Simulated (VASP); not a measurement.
# LuTlS2 (R-3m) in VASP: single point with r2SCAN

Aim: the single point of LuTlS2 with r2SCAN.

Program: VASP 6.6.1. These are calculated values, not measurements. Logs are shortened: lines on timing, memory, paths and dates and some standing lists are left out, and cuts for length are marked.

## (1) The cell of the first run

The structure is trigonal, space group R-3m (No. 166). Conventional cell: a = 3.920 Å, b = 3.920 Å, c = 22.505 Å, α = 90.00°, β = 90.00°, γ = 120.00°. Within 3.5 Å of Lu (site symmetry -3m) lie 6 S at 2.69 Å. Tl (site symmetry -3m) has 6 S at 3.23 Å and 6 Tl at 3.92 Å within 4.2 Å. S (site symmetry 3m) has 3 Lu at 2.69 Å and 3 Tl at 3.23 Å within 3.5 Å.

## (2) Single point, r2SCAN

POSCAR reads:

```
LuTlS2
1.0
    1.9599670000      1.1315870000      7.5015770000
   -1.9599670000      1.1315870000      7.5015770000
    0.0000000000     -2.2631740000      7.5015770000
Lu Tl S
1 1 2
Direct
    0.0000000000      0.0000000000      0.0000000000
    0.5000000000      0.5000000000      0.5000000000
    0.7311340000      0.7311340000      0.7311340000
    0.2688660000      0.2688660000      0.2688660000
```

INCAR.step1 reads:

```
SYSTEM = LuTlS2
PREC = Accurate ; ENCUT = 660
ISMEAR = 0 ; SIGMA = 0.01
LREAL = .False. ; LASPH = .True.
NELM = 120 ; NBANDS = 33
GGA = PE ; ALGO = Normal
EDIFF = 1E-5 ; LWAVE = .True.
LCHARG = .False. ; GGA_COMPAT = .False.
```

INCAR.step2 reads:

```
SYSTEM = LuTlS2
PREC = Accurate ; ENCUT = 660
EDIFF = 1E-6 ; ISMEAR = 0
SIGMA = 0.01 ; LREAL = .False.
LASPH = .True. ; NELM = 120
ALGO = Normal ; ISIF = 2
LWAVE = .False. ; LCHARG = .True.
METAGGA = R2SCAN ; LMIXTAU = .True.
LELF = .True. ; LVHAR = .True.
NBANDS = 33 ; ISTART = 1
GGA_COMPAT = .False.
```

KPOINTS reads:

```
regular mesh
0
Gamma
  3 3 3
  0 0 0
```

Potentials or basis: VASP PAW PBE potentials, release 64 (Lu, Tl_d, S).

Started as:

```console
$ cat potpaw_PBE.64/Lu/POTCAR potpaw_PBE.64/Tl_d/POTCAR potpaw_PBE.64/S/POTCAR > POTCAR
$ cp INCAR.step1 INCAR
$ mpirun -np 1 vasp_std > vasp.out
$ cp INCAR.step2 INCAR
$ mpirun -np 1 vasp_std > vasp.out
```

OUTCAR:

```text
SYSTEM = LuTlS2
   PREC = Accurate
   ENCUT = 660
   EDIFF = 1E-6
   ISMEAR = 0
   LREAL = .False.
   LASPH = .True.
   NELM = 120
   ISIF = 2
   METAGGA = R2SCAN
   ISTART = 1

 ion  position               nearest neighbor table
   1  0.000  0.000  0.000-   3 2.69   4 2.69   3 2.69   3 2.69   4 2.69   4 2.69
   2  0.500  0.500  0.500-   4 3.23   3 3.23   4 3.23   4 3.23   3 3.23   3 3.23
   3  0.731  0.731  0.731-   1 2.69   1 2.69   1 2.69   2 3.23   2 3.23   2 3.23
   4  0.269  0.269  0.269-   1 2.69   1 2.69   1 2.69   2 3.23   2 3.23   2 3.23

  LATTYP: Found a trigonal (rhomboedric) cell.
 ALAT       =     7.8355355443
 COS(alpha) =     0.8748617308

  Lattice vectors:

 A1 = (   1.9599670000,   1.1315870000,   7.5015770000)
 A2 = (  -1.9599670000,   1.1315870000,   7.5015770000)
 A3 = (   0.0000000000,  -2.2631740000,   7.5015770000)

Analysis of symmetry for initial positions (statically):
=====================================================================
 Subroutine PRICEL returns:
 Original cell was already a primitive cell.

 Routine SETGRP: Setting up the symmetry group for a
 trigonal (rhombohedral) supercell.

 Subroutine GETGRP returns: Found 12 space group operations
 (whereof 12 operations were pure point group operations)
 out of a pool of 12 trial point group operations.

The static configuration has the point symmetry D_3d.

Analysis of symmetry for dynamics (positions and initial velocities):
=====================================================================
 Subroutine PRICEL returns:
 Original cell was already a primitive cell.

 Routine SETGRP: Setting up the symmetry group for a
 trigonal (rhombohedral) supercell.

 Subroutine GETGRP returns: Found 12 space group operations
 (whereof 12 operations were pure point group operations)
 out of a pool of 12 trial point group operations.

The dynamic configuration has the point symmetry D_3d.

 Subroutine INISYM returns: Found 12 space group operations
 (whereof 12 operations are pure point group operations),
 and found     1 'primitive' translations

----------------------------------------------------------------------------------------

                                     Primitive cell

  volume of cell :      99.8253

  direct lattice vectors                    reciprocal lattice vectors
     1.959967000  1.131587000  7.501577000     0.255106336  0.147285774  0.044435101
    -1.959967000  1.131587000  7.501577000    -0.255106336  0.147285774  0.044435101
     0.000000000 -2.263174000  7.501577000     0.000000000 -0.294571547  0.044435101

  length of vectors
     7.835535544  7.835535544  7.835535339     0.297904045  0.297904045  0.297904137

  position of ions in fractional coordinates (direct lattice)
     0.000000000  0.000000000  0.000000000
     0.500000000  0.500000000  0.500000000
     0.731134000  0.731134000  0.731134000
     0.268866000  0.268866000  0.268866000

  ion indices of the primitive-cell ions
   primitive index   ion index
                 1           1
                 2           2
                 3           3
                 4           4

----------------------------------------------------------------------------------------

 KPOINTS: regular mesh

Automatic generation of k-mesh.
 Grid dimensions read from file:
 generate k-points for:    3    3    3

 Generating k-lattice:

  Cartesian coordinates                     Fractional coordinates (reciprocal lattice)
     0.085035445  0.049095258  0.014811700     0.333333333  0.000000000  0.000000000
    -0.085035445  0.049095258  0.014811700     0.000000000  0.333333333  0.000000000
     0.000000000 -0.098190516  0.014811700     0.000000000  0.000000000  0.333333333

  Length of vectors
     0.099301348  0.099301348  0.099301379

  Shift w.r.t. Gamma in fractional coordinates (k-lattice)
     0.000000000  0.000000000  0.000000000

 Subroutine IBZKPT returns following result:
 ===========================================

 Found      6 irreducible k-points:

 Following reciprocal coordinates:
            Coordinates               Weight
  0.000000  0.000000  0.000000      1.000000
  0.333333 -0.000000  0.000000      6.000000
  0.333333  0.333333  0.000000      6.000000
 -0.333333  0.333333  0.000000      6.000000
  0.333333  0.333333  0.333333      2.000000
 -0.333333  0.333333  0.333333      6.000000
   k-points           NKPTS =      6   k-points in BZ     NKDIM =      6   number of bands    NBANDS=     33
   number of dos      NEDOS =    301   number of ions     NIONS =      4
   total plane-waves  NPLWV = 343000
   dimension x,y,z NGX =    70 NGY =   70 NGZ =   70
   dimension x,y,z NGXF=   140 NGYF=  140 NGZF=  140
   ions per type =               1   1   2
   NGX,Y,Z   is equivalent  to a cutoff of  14.85, 14.85, 14.85 a.u.
   NGXF,Y,Z  is equivalent  to a cutoff of  29.70, 29.70, 29.70 a.u.
 SYSTEM =  LuTlS2
   PREC   = accura    normal or accurate (medium, high low for compatibility)
   ISTART =      1    job   : 0-new  1-cont  2-samecut
   ICHARG =      0    charge: 1-file 2-atom 10-const
   ISPIN  =      1    spin polarized calculation?
   LNONCOLLINEAR =      F non collinear calculations
   LSORBIT =      F    spin-orbit coupling
   LASPH  =      T    aspherical Exc in radial PAW
   ENCUT  =  660.0 eV  48.51 Ry    6.96 a.u.  16.41 16.41 16.41*2*pi/ulx,y,z
   NELM   =    120;   NELMIN=  2; NELMDL=  0     # of ELM steps
   EDIFF  = 0.1E-05   stopping-criterion for ELM
   LREAL  =      F    real-space projection
   EDIFFG = 0.1E-04   stopping-criterion for IOM
   NSW    =      0    number of steps for IOM
   IBRION =     -1    ionic relax: 0-MD 1-quasi-New 2-CG
   NFREE  =      0    steps in history (QN), initial steepest desc. (CG)
   ISIF   =      2    stress and relaxation
   ISYM   =      2    0-nonsym 1-usesym 2-fastsym
   POTIM  = 0.5000    time-step for ionic-motion
   TEBEG  =    0.0;   TEEND  =   0.0 temperature during run
   PSTRESS=    0.0 pullay stress
   NELECT =      50.0000    total number of electrons
   NUPDOWN=      -1.0000    fix difference up-down
   EMIN   =  10.00;   EMAX   =-10.00  energy-range for DOS
   EFERMI =   0.00;   METHOD = LEGACY
   ISMEAR =     0;   SIGMA  =   0.01  broadening in eV -4-tet -1-fermi 0-gaus
   EFERMI_NEDOS =   21; number of points for ismear=-14 and -15
   IALGO  =     38    algorithm
   IMIX   =      4    mixing-type and parameters
     AMIX     =   0.40;   BMIX     =  1.00
     AMIX_MAG =   1.60;   BMIX_MAG =  1.00
  volume/ion in A,a.u.               =      24.96       168.41
  Fermi-wavevector in a.u.,A,eV,Ry     =   1.300124  2.456877 22.998220  1.690321
  Thomas-Fermi vector in A             =   2.431343
   LORBIT       =      0    0 simple, 1 ext, 2 COOP (PROOUT), +10 PAW based schemes
   METAGGA = R2SCAN    functional components
   LHFCALC =     F    Hartree Fock is set to
   AEXX    =    0.0000 exact exchange contribution
   IVDW    =     0    specifies the selected vdW correction
   LEPSILON=     F    determine dielectric tensor
   LRPA    =     F    only Hartree local field effects (RPA)
 non-spin polarized calculation
 Gauss-broadening in eV      SIGMA  =   0.01
  energy-cutoff  :      660.00
  volume of cell :       99.83
 maximum number of plane-waves:      3865
 NGX is ok and might be reduce to    70
   NGX = 33   NGY = 33   NGZ = 33

 number of electron      49.9999999 magnetization

 Free energy of the ion-electron system (eV)
  ---------------------------------------------------
  ext. energy  EPLUGINS =         0.00000000
  ---------------------------------------------------
  free energy    TOTEN  =      -113.90384073 eV

  energy without entropy =     -113.90384073  energy(sigma->0) =     -113.90384073

 E-fermi :   3.6361     XC(G=0): -10.3989

 val. band max:        3.5076619777   @ k =   0.3333   0.3333   0.3333
 cond. band min:       5.8450135360   @ k =   0.3333   0.3333   0.0000
 fundamental gap:      2.3373515583
 Fermi energy:         3.6361112588

 k-point     1 :       0.0000    0.0000    0.0000
  band No.  band energies     occupation
      1     -53.6175      2.00000
      2     -23.7055      2.00000
      3     -23.5757      2.00000
      4     -23.5757      2.00000
      5      -9.5997      2.00000
      6      -8.5444      2.00000
[... 25 lines left out ...]
     32      10.3079      0.00000
     33      10.3079      0.00000

 k-point     2 :       0.3333   -0.0000    0.0000
  band No.  band energies     occupation
      1     -53.6147      2.00000
      2     -23.6887      2.00000
      3     -23.6773      2.00000
      4     -23.5991      2.00000
      5      -8.9159      2.00000
      6      -8.6474      2.00000
[... 25 lines left out ...]
     32      10.2725      0.00000
     33      10.7956      0.00000

 k-point     3 :       0.3333    0.3333    0.0000
  band No.  band energies     occupation
      1     -53.6147      2.00000
      2     -23.6887      2.00000
      3     -23.6773      2.00000
      4     -23.5991      2.00000
      5      -8.8962      2.00000
      6      -8.6694      2.00000
[... 25 lines left out ...]
     32      10.4641      0.00000
     33      10.9649      0.00000

 k-point     4 :      -0.3333    0.3333    0.0000
  band No.  band energies     occupation
      1     -53.6134      2.00000
      2     -23.6748      2.00000
      3     -23.6748      2.00000
      4     -23.6693      2.00000
      5      -8.6125      2.00000
      6      -8.6125      2.00000
[... 25 lines left out ...]
     32      10.9279      0.00000
     33      11.8214      0.00000

 k-point     5 :       0.3333    0.3333    0.3333
  band No.  band energies     occupation
      1     -53.6175      2.00000
      2     -23.7055      2.00000
      3     -23.5757      2.00000
      4     -23.5757      2.00000
      5      -9.5195      2.00000
      6      -8.6776      2.00000
[... 25 lines left out ...]
     32       9.3698      0.00000
     33      11.3953      0.00000

 k-point     6 :      -0.3333    0.3333    0.3333
  band No.  band energies     occupation
      1     -53.6147      2.00000
      2     -23.6887      2.00000
      3     -23.6773      2.00000
      4     -23.5991      2.00000
      5      -8.9501      2.00000
      6      -8.5854      2.00000
[... 25 lines left out ...]
     32      10.2060      0.00000
     33      10.8900      0.00000

------------------------ aborting loop because EDIFF is reached ----------------------------------------

  FORCE on cell =-STRESS in cart. coord.  units (eV):
  Direction    XX          YY          ZZ          XY          YZ          ZX
  --------------------------------------------------------------------------------------
  -------------------------------------------------------------------------------------
  Total        0.7042709      0.7042703      0.3256488      0.0000000      0.0000000      0.0000000
  in kB       11.3034187     11.3034092      5.2266031      0.0000000      0.0000000      0.0000000
  external PRESSURE =       9.2778103 kB  Pullay stress =       0.0000000 kB

 VOLUME and BASIS-vectors are now :
 -----------------------------------------------------------------------------
  energy-cutoff  :      660.00
  volume of cell :       99.83
      direct lattice vectors                 reciprocal lattice vectors
     1.959967000  1.131587000  7.501577000     0.255106336  0.147285774  0.044435101
    -1.959967000  1.131587000  7.501577000    -0.255106336  0.147285774  0.044435101
     0.000000000 -2.263174000  7.501577000     0.000000000 -0.294571547  0.044435101

 POSITION                                       TOTAL-FORCE (eV/Angst)
 -----------------------------------------------------------------------------------
      0.00000      0.00000      0.00000        -0.000000      0.000000      0.000000
      0.00000      0.00000     11.25237         0.000000      0.000000      0.000000
      0.00000      0.00000     16.45397        -0.000000     -0.000000      0.058309
      0.00000      0.00000      6.05076        -0.000000      0.000000     -0.058309
 -----------------------------------------------------------------------------------
    total drift:                                0.000000      0.000000      0.000000

  FREE ENERGIE OF THE ION-ELECTRON SYSTEM (eV)
  ---------------------------------------------------
  free  energy   TOTEN  =      -113.9038407263 eV

  energy  without entropy=     -113.9038407263  energy(sigma->0) =     -113.90384073
```

Run time: 14 min. Hardware: 1 thread of Intel Xeon 8481C, shared host; peak memory 0.84 GiB.

Results:

| Item | Value |
| --- | --- |
| Free energy | -113.9038 eV |
| Pressure | 0.9 GPa |
| Largest force | 0.058 eV/Å |
| Band gap on the k mesh | 2.34 eV (least direct gap 3.08 eV) |

Forces in eV/Å, atoms in the order of the input:
```
Lu   0.000  0.000  0.000
Tl   0.000  0.000  0.000
S    0.000  0.000  0.058
S    0.000  0.000 -0.058
```

Caveat: the k points lie up to 0.62 Å⁻¹ apart; the PAW data sets were made with another functional, which shifts forces and pressure a little; spin-orbit coupling is left out, which moves the levels of the heavy elements. A k mesh can miss the band edges.
